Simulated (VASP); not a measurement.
# A VASP study of ScGa3 (LDA): structure first, properties next, part 2 of 2

Aim: relax ScGa3 with LDA, compute its properties on that cell and hold them against experiment. The start is a cell from a database of measured crystal structures.

VASP 6.6.1; LDA; plane waves and PAW (Sc_sv, Ga_d).

So far. Step 6 (Band structure (LDA)): There is no gap at this level. Step 7 (Total and projected DOS (LDA)): The finer mesh and the other smearing move the Fermi level by +0.02 eV from the 7×7×7 run, a small shift, which tests the Fermi level alone. Of the states within 0.3 eV of the Fermi level, the largest shares in the PAW spheres are Sc d 25 %, Ga p 23 % and Ga s 14 %. The rest lies in smaller channels or between the spheres. The relaxed cell has a = 3.992 Å (conventional setting).

## 8. Zone-centre phonons (LDA)

Zone-centre modes test whether the atoms sit at a minimum within this cell. IBRION = 8 takes the force constants from linear response, which needs tightly converged orbitals.

File INCAR:

```
SYSTEM = ScGa3
PREC = Accurate
ENCUT = 400
EDIFF = 1E-08
NELM = 100
ISMEAR = 1
SIGMA = 0.2
LREAL = .FALSE.
ALGO = Normal
GGA = CA
NBANDS = 31
LASPH = .TRUE.
LORBIT = 11
LWAVE = .FALSE.
LCHARG = .FALSE.
KPAR = 4
IBRION = 8
ISIF = 2
```

File POSCAR:

```
ScGa3
1.0
    3.9918721828      0.0000000000      0.0000000000
    0.0000000000      3.9918721828      0.0000000000
    0.0000000000      0.0000000000      3.9918721828
Sc Ga
1 3
Direct
    0.0000000000      0.0000000000      0.0000000000
    0.0000000000      0.5000000000      0.5000000000
    0.5000000000      0.0000000000      0.5000000000
    0.5000000000      0.5000000000      0.0000000000
```

File KPOINTS:

```
Automatic mesh
0
Gamma
10 10 10
0 0 0
```

The projector-augmented-wave data sets are Sc_sv and Ga_d (LDA family, release 64).

Command:

```bash
$ mpirun -np 4 vasp_std
```

Run time: 5.6 min. Hardware: 4 MPI ranks of Intel Xeon Platinum 8488C (Sapphire Rapids), shared host; peak memory 2.5 GiB; 22 min of CPU time.

Energies printed during the response cycles are not total energies of the cell.

This step gave:

```yaml
bands: 31
pressure_of_the_cell: 0.3357 GPa
largest_force_of_the_cell: 0 eV/Å
fermi_energy: 6.989 eV
```

Modes at Γ, with each element's share of the kinetic energy:

| mode | frequency (cm⁻¹) | symmetry | Sc % | Ga % |
| --- | --- | --- | --- | --- |
| 1 | -0.5 | acoustic | 18 | 82 |
| 2 | -0.5 | acoustic | 18 | 82 |
| 3 | -0.5 | acoustic | 18 | 82 |
| 4 | 141.0 | T2u | 0 | 100 |
| 5 | 141.0 | T2u | 0 | 100 |
| 6 | 141.0 | T2u | 0 | 100 |
| 7 | 141.8 | T1u | 13 | 87 |
| 8 | 141.8 | T1u | 13 | 87 |
| 9 | 141.8 | T1u | 13 | 87 |
| 10 | 268.7 | T1u | 69 | 31 |
| 11 | 268.7 | T1u | 69 | 31 |
| 12 | 268.7 | T1u | 69 | 31 |

Displacements in mode 6 (141.0 cm⁻¹), the largest set to 1:
```
Sc1  0.00  0.00  0.00
Ga2  0.00  0.51 -1.00
Ga3  0.00  0.00  1.00
Ga4  0.00 -0.51  0.00
```

Displacements in mode 12 (268.7 cm⁻¹), the largest set to 1:
```
Sc1  0.04  1.00  0.06
Ga2  0.00 -0.38 -0.02
Ga3 -0.02  0.11 -0.02
Ga4 -0.02 -0.38  0.01
```

The three acoustic modes lie within 0.5 cm⁻¹ of zero, and all others are real. By the characters of their eigenvectors the optical modes sort into (cm⁻¹) infrared active: T1u 142, T1u 269; silent: T2u 141.

## 9. Optical spectrum (LDA)

LOPTICS sums transitions from filled to empty bands. NBANDS is raised for it.

File INCAR:

```
SYSTEM = ScGa3
PREC = Accurate
ENCUT = 400
EDIFF = 1E-06
NELM = 100
ISMEAR = 1
SIGMA = 0.2
LREAL = .FALSE.
ALGO = Normal
GGA = CA
NBANDS = 57
LASPH = .TRUE.
LORBIT = 11
LWAVE = .FALSE.
LCHARG = .FALSE.
KPAR = 4
LOPTICS = .TRUE.
NEDOS = 1500
CSHIFT = 0.1
```

POSCAR is that of step 8.

KPOINTS is that of step 8.

Command:

```bash
$ mpirun -np 4 vasp_std
```

Wall time 39 s (4 MPI ranks); peak memory 1.4 GiB; 2.6 min of CPU time.

These are independent-particle spectra without excitons or local fields. Fine structure and low peaks depend on the mesh and on CSHIFT. The intraband (Drude) part is not in this spectrum.

Numbers from this step:

```
SCF cycles              : 12
bands                   : 57
energy at zero smearing : -19.83 eV
pressure                : 0.2661 GPa
```

The imaginary dielectric function, xx has structure finer than the step of the table below, so its rows give means over 1 eV, whole bins alone (the curve runs from 0 to 24.9 eV). Peaks (eV: height): 0.8: 23.4, 1.8: 46.9.

The imaginary dielectric function, xx by photon energy; means over each step:

photon energy (eV), imaginary dielectric function, xx and a bar:
```
        1       20.7 ##################
        2       34.9 ##############################
        3       15.9 ##############
        4       11.7 ##########
        5       10.4 #########
        6        6.7 ######
        7        3.1 ###
        8        1.7 #
        9        1.1 #
       10        0.6 
       11        0.4 
       12        0.2 
       13        0.2 
       14        0.1 
       15        0.2 
       16        0.3 
       17        0.3 
       18        0.2 
       19        0.2 
       20        0.2 
       21        0.2 
       22        0.2 
       23        0.3 
       24        0.2
```

Real dielectric function, xx against photon energy:

photon energy (eV), real dielectric function, xx and a bar from the least value:
```
        0       42.2 ##############################
        1       29.8 ######################
        2       -0.5 ###
        3       -3.1 ##
        4        0.6 ####
        5       -5.5 
        6       -5.5 
        7       -4.6 #
        8       -3.3 #
        9       -2.2 ##
       10       -1.6 ##
       11       -1.0 ###
       12       -0.6 ###
       13       -0.2 ###
       14        0.0 ####
       15        0.3 ####
       16        0.3 ####
       17        0.5 ####
       18        0.5 ####
       19        0.6 ####
       20        0.7 ####
       21        0.7 ####
       22        0.8 ####
       23        0.8 ####
       24        0.8 ####
```

## 10. What came out

| Property | Result |
| --- | --- |
| relaxed volume | 15.90 Å³/atom |
| relaxed conventional cell a, b, c | 3.992, 3.992, 3.992 Å |
| space group after relaxing, within 0.02 Å | Pm-3m (No. 221) |
| band gap | none, a metal |
| DOS at the Fermi level | 1.87 states/eV/cell |
| highest zone-centre mode | 269 cm⁻¹ |

With LDA, ScGa3 relaxes to 15.90 Å³/atom in space group Pm-3m (held by the symmetry of the run) and comes out as a metal. Against the listed cell the volume lies -7.4 %. Band structure (LDA): Of the bands kept, 2 cross the Fermi level on this path. Zone-centre phonons (LDA): The highest mode in this list at Γ, 268.7 cm⁻¹, has its largest share on Sc (69 % of the kinetic energy). Spin-orbit coupling is left out; it would split some degenerate bands. The k-sampling is coarse for a metal, so the Fermi level, pressures and the shape of the cell carry errors. Modes at Γ alone can't show that the crystal is stable at other wave vectors. No search among competing phases was made, and a listed structure need not be the one stable at ambient conditions. All values are for a static lattice at zero temperature.

Comparison with the measured values:

| quantity | measured | LDA |
| --- | --- | --- |
| lattice constant a (Å) | 4.0919 | 3.992 (-2.4 %) |

Measured values from arxiv:1205.6836 (2012).

Verdict: The lattice constant a is off by -2.4 %: a clear miss. The grades are ours: good and fair within 0.7 and 1.5 % for the lattice constant a. Zero-point motion and thermal expansion are not in the computed lattice constants.

[Lines on the potential files, build, host, timing and source positions are cut from VASP's logs without a mark.]

[Logs are printed without paths, hosts, clocks, repeated set-up lines and the standing remarks that a program may print on its own settings, such as how far it seeks lower states.]

[Hosts, paths, dates, database ids (printed as entryN), source tags and the programs' standing remarks are cut or masked in the printed files.]

[A measured line is paired with the nearest computed mode of its activity, which favours agreement.]

[In band tables of VASP the shares of atoms and orbitals are scaled to a sum of 1 inside the atoms' spheres.]
